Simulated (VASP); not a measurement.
# Ga2SeS (P-3m1) in VASP: further runs, part 3 of 3

VASP 6.6.1. The steps go on from the part before.

### 4 Single point, PBEsol (the distance across one plane changed)

Contents of INCAR:

```
SYSTEM = Ga2SeS
  PREC = Accurate
  ENCUT = 520
  EDIFF = 1E-6
  ISMEAR = 0
  SIGMA = 0.05
  LREAL = .False.
  LASPH = .True.
  NELM = 100
  ALGO = Normal
  ISIF = 2
  LWAVE = .False.
  LCHARG = .False.
  GGA = PS
  NBANDS = 48
```

Contents of KPOINTS:

```
Automatic mesh
0
Gamma
  8 8 2
  0 0 0
```

Contents of POSCAR:

```
Ga2SeS
1.0
   -3.6578411923      0.0000000000      0.0000000000
   -1.8289205962     -3.1677833955      0.0000000000
    0.0000000000      0.0000000000     16.4597551096
Ga Se S
4 2 2
Direct
    0.3333333333      0.3333333333      0.3139647862
    0.6666666667      0.6666666667      0.6708466524
    0.6666666667      0.6666666667      0.8187450272
    0.3333333333      0.3333333333      0.1660664115
    0.6666666667      0.6666666667      0.3876682236
    0.3333333333      0.3333333333      0.5971432151
    0.3333333333      0.3333333333      0.8821449761
    0.6666666667      0.6666666667      0.1026664626
```

Run with:

```sh
$ cat potpaw_PBE.64/Ga_d/POTCAR potpaw_PBE.64/Se/POTCAR potpaw_PBE.64/S/POTCAR > POTCAR
$ mpirun -np 1 vasp_std > vasp.out
```

It took 3 min on 1 thread of Intel Xeon Platinum 8488C (Sapphire Rapids), shared host; peak memory 0.38 GiB.

Results (log left out):

```
Free energy            : -34.6288 eV
Pressure               : 0.0 GPa
Largest force          : 0.025 eV/Å
Band gap on the k mesh : 1.52 eV
```

Forces on the atoms (eV/Å):
```
Ga   0.000  0.000 -0.025
Ga   0.000  0.000  0.025
Ga   0.000  0.000 -0.006
Ga   0.000  0.000  0.006
Se   0.000  0.000  0.020
Se   0.000  0.000 -0.020
S    0.000  0.000  0.016
S    0.000  0.000 -0.016
```

Levels at points of the mesh, in eV from the valence-band top:
| k point | band 34 | band 35 | band 36 | band 37 | band 38 | band 39 | band 40 | band 41 | band 42 | band 43 |
| --- | --- | --- | --- | --- | --- | --- | --- | --- | --- | --- |
| (0.00, 0.00, 0.00) | -0.65 | -0.65 | -0.57 | -0.57 | 0.00 | 1.52 | 2.11 | 2.90 | 2.95 | 4.55 |
| (0.50, 0.00, 0.00) | -2.14 | -2.08 | -1.97 | -1.96 | -1.63 | 1.65 | 1.71 | 2.07 | 2.30 | 3.82 |
| (0.00, 0.00, 0.50) | -0.65 | -0.65 | -0.57 | -0.57 | -0.53 | 1.79 | 1.99 | 2.86 | 2.97 | 4.56 |
| (0.50, 0.00, 0.50) | -2.25 | -2.07 | -1.96 | -1.86 | -1.76 | 1.72 | 1.85 | 1.96 | 2.18 | 3.74 |

Caveat: the cell differs from its parent crystal (the distance across one plane changed); the PAW data sets were made with another functional, which shifts forces and pressure a little; this functional lacks dispersion, which binds layers or chains, so the pressure and a relaxed spacing across them are unreliable. A k mesh can miss the band edges.

### 5 Single point, PBEsol (the distance across one plane changed)

Contents of INCAR:

```
ALGO = Normal ; EDIFF = 1E-6
ENCUT = 520 ; GGA = PS
ISIF = 2 ; ISMEAR = 0
LASPH = True ; LCHARG = False
LREAL = False ; LWAVE = False
NBANDS = 48 ; NELM = 100
PREC = Accurate ; SIGMA = 0.05
```

Contents of KPOINTS:

```
k-points
0
Gamma
  8 8 2
```

Contents of POSCAR:

```
Ga2SeS
1.0
   -3.6578411923      0.0000000000      0.0000000000
   -1.8289205962     -3.1677833955      0.0000000000
    0.0000000000      0.0000000000     16.7097551096
Ga Se S
4 2 2
Direct
    0.3333333333      0.3333333333      0.3092674585
    0.6666666667      0.6666666667      0.6608099007
    0.6666666667      0.6666666667      0.8064955205
    0.3333333333      0.3333333333      0.1635818387
    0.6666666667      0.6666666667      0.3818681951
    0.3333333333      0.3333333333      0.5882091641
    0.3333333333      0.3333333333      0.8689469225
    0.6666666667      0.6666666667      0.1011304367
```

Potentials or basis: VASP PAW PBE potentials, release 64 (Ga_d, Se, S).

Run with:

```sh
$ cat potpaw_PBE.64/Ga_d/POTCAR potpaw_PBE.64/Se/POTCAR potpaw_PBE.64/S/POTCAR > POTCAR
$ mpirun -np 1 vasp_std > vasp.out
```

OUTCAR:

```text
EDIFF = 1E-6
   ENCUT = 520
   GGA = PS
   ISIF = 2
   ISMEAR = 0
   LASPH = True
   LREAL = False
   NELM = 100
   PREC = Accurate

 ion  position               nearest neighbor table
   1  0.333  0.333  0.309-   4 2.43   5 2.44   5 2.44   5 2.44
   2  0.667  0.667  0.661-   3 2.43   6 2.44   6 2.44   6 2.44
   3  0.667  0.667  0.806-   7 2.36   7 2.36   7 2.36   2 2.43
   4  0.333  0.333  0.164-   8 2.36   8 2.36   8 2.36   1 2.43
   5  0.667  0.667  0.382-   1 2.44   1 2.44   1 2.44
   6  0.333  0.333  0.588-   2 2.44   2 2.44   2 2.44
   7  0.333  0.333  0.869-   3 2.36   3 2.36   3 2.36
   8  0.667  0.667  0.101-   4 2.36   4 2.36   4 2.36

  LATTYP: Found a hexagonal cell.
 ALAT       =     3.6578411923
 C/A-ratio  =     4.5682013601

  Lattice vectors:

 A1 = (   1.8289205962,   3.1677833955,   0.0000000000)
 A2 = (  -3.6578411923,   0.0000000000,   0.0000000000)
 A3 = (   0.0000000000,   0.0000000000,  16.7097551096)

[... 184 lines left out ...]

 val. band max:        2.7866990023   @ k =   0.0000   0.0000   0.0000
 cond. band min:       4.3777922221   @ k =   0.0000   0.0000   0.0000
 fundamental gap:      1.5910932198
 Fermi energy:         2.9890869794

 k-point     1 :       0.0000    0.0000    0.0000
  band No.  band energies     occupation
      1     -11.9692      2.00000
      2     -11.9685      2.00000
      3     -11.8661      2.00000
      4     -11.8661      2.00000
      5     -11.8661      2.00000
      6     -11.8661      2.00000
[... 1009 lines left out ...]
     47       8.7442      0.00000
     48       8.9439      0.00000

------------------------ aborting loop because EDIFF is reached ----------------------------------------

  FORCE on cell =-STRESS in cart. coord.  units (eV):
  Direction    XX          YY          ZZ          XY          YZ          ZX
  --------------------------------------------------------------------------------------
  -------------------------------------------------------------------------------------
  Total        0.0059738      0.0059738     -0.0618836      0.0000000      0.0000000      0.0000000
  in kB        0.0494320      0.0494320     -0.5120780      0.0000000      0.0000000      0.0000000
  external PRESSURE =      -0.1377380 kB  Pullay stress =       0.0000000 kB

 VOLUME and BASIS-vectors are now :
 -----------------------------------------------------------------------------
  energy-cutoff  :      520.00
  volume of cell :      193.62
      direct lattice vectors                 reciprocal lattice vectors
    -3.657841192  0.000000000  0.000000000    -0.273385297  0.157839075  0.000000000
    -1.828920596 -3.167783395  0.000000000     0.000000000 -0.315678149  0.000000000
     0.000000000  0.000000000 16.709755110     0.000000000  0.000000000  0.059845282

 POSITION                                       TOTAL-FORCE (eV/Angst)
 -----------------------------------------------------------------------------------
     -1.82892     -1.05593      5.16778         0.000000     -0.000000     -0.025721
     -3.65784     -2.11186     11.04197        -0.000000     -0.000000      0.025721
     -3.65784     -2.11186     13.47634        -0.000000     -0.000000     -0.009266
     -1.82892     -1.05593      2.73341         0.000000      0.000000      0.009266
     -3.65784     -2.11186      6.38092         0.000000      0.000000      0.019681
     -1.82892     -1.05593      9.82883         0.000000      0.000000     -0.019681
     -1.82892     -1.05593     14.51989        -0.000000      0.000000      0.017589
     -3.65784     -2.11186      1.68986         0.000000      0.000000     -0.017589
 -----------------------------------------------------------------------------------
    total drift:                               -0.000000     -0.000000     -0.000226

  FREE ENERGIE OF THE ION-ELECTRON SYSTEM (eV)
  ---------------------------------------------------
  free  energy   TOTEN  =       -34.6249412354 eV

  energy  without entropy=      -34.6249412354  energy(sigma->0) =      -34.62494124
```

Wall time 3.1 min (1 thread of Intel Xeon Platinum 8488C (Sapphire Rapids), shared host); peak memory 0.38 GiB.

Results:

- Free energy: -34.6249 eV
- Pressure: 0.0 GPa
- Largest force: 0.026 eV/Å
- Band gap on the k mesh: 1.59 eV

Forces on the atoms (eV/Å):
```
Ga   0.000  0.000 -0.026
Ga   0.000  0.000  0.026
Ga   0.000  0.000 -0.009
Ga   0.000  0.000  0.009
Se   0.000  0.000  0.020
Se   0.000  0.000 -0.020
S    0.000  0.000  0.018
S    0.000  0.000 -0.018
```

Levels at points of the mesh, in eV from the valence-band top:
```
           k point  band 36  band 37  band 38  band 39  band 40  band 41
(0.00, 0.00, 0.00)    -0.51    -0.51     0.00     1.59     2.16     2.96
(0.50, 0.00, 0.00)    -1.89    -1.89    -1.59     1.72     1.80     2.11
(0.00, 0.00, 0.50)    -0.51    -0.51    -0.42     1.82     2.05     2.93
(0.50, 0.00, 0.50)    -1.89    -1.81    -1.67     1.78     1.91     2.02
```

Caveat: the cell differs from its parent crystal (the distance across one plane changed); the PAW data sets were made with another functional, which shifts forces and pressure a little; this functional lacks dispersion, which binds layers or chains, so the pressure and a relaxed spacing across them are unreliable.

### 6 Overview

```tsv
cell	gap on the mesh (eV)	pressure (GPa)	largest force (eV/Å)
a = 3.658, b = 3.658, c = 15.910 Å, angles 90.0, 90.0, 60.0°, 8 atoms	1.32	0.1	0.04
a = 3.658, b = 3.658, c = 16.060 Å, angles 90.0, 90.0, 60.0°, 8 atoms	1.38	0.1	0.02
a = 3.658, b = 3.658, c = 16.460 Å, angles 90.0, 90.0, 60.0°, 8 atoms	1.52	0.0	0.02
a = 3.658, b = 3.658, c = 16.710 Å, angles 90.0, 90.0, 60.0°, 8 atoms	1.59	0.0	0.03
```

Alike in all rows: task single point; level PBEsol; potentials or basis VASP PAW PBE potentials, release 64 (Ga_d, Se, S); no spin polarisation; k mesh 8 × 8 × 2; cutoff (eV) 520; smearing gaussian 0.05 eV.

Caveats: the PAW data sets were made with another functional, which shifts forces and pressure a little; this functional lacks dispersion, which binds layers or chains, so the pressure and a relaxed spacing across them are unreliable.

Total energies depend on the potentials used, so only differences within one code and one set of settings carry meaning.
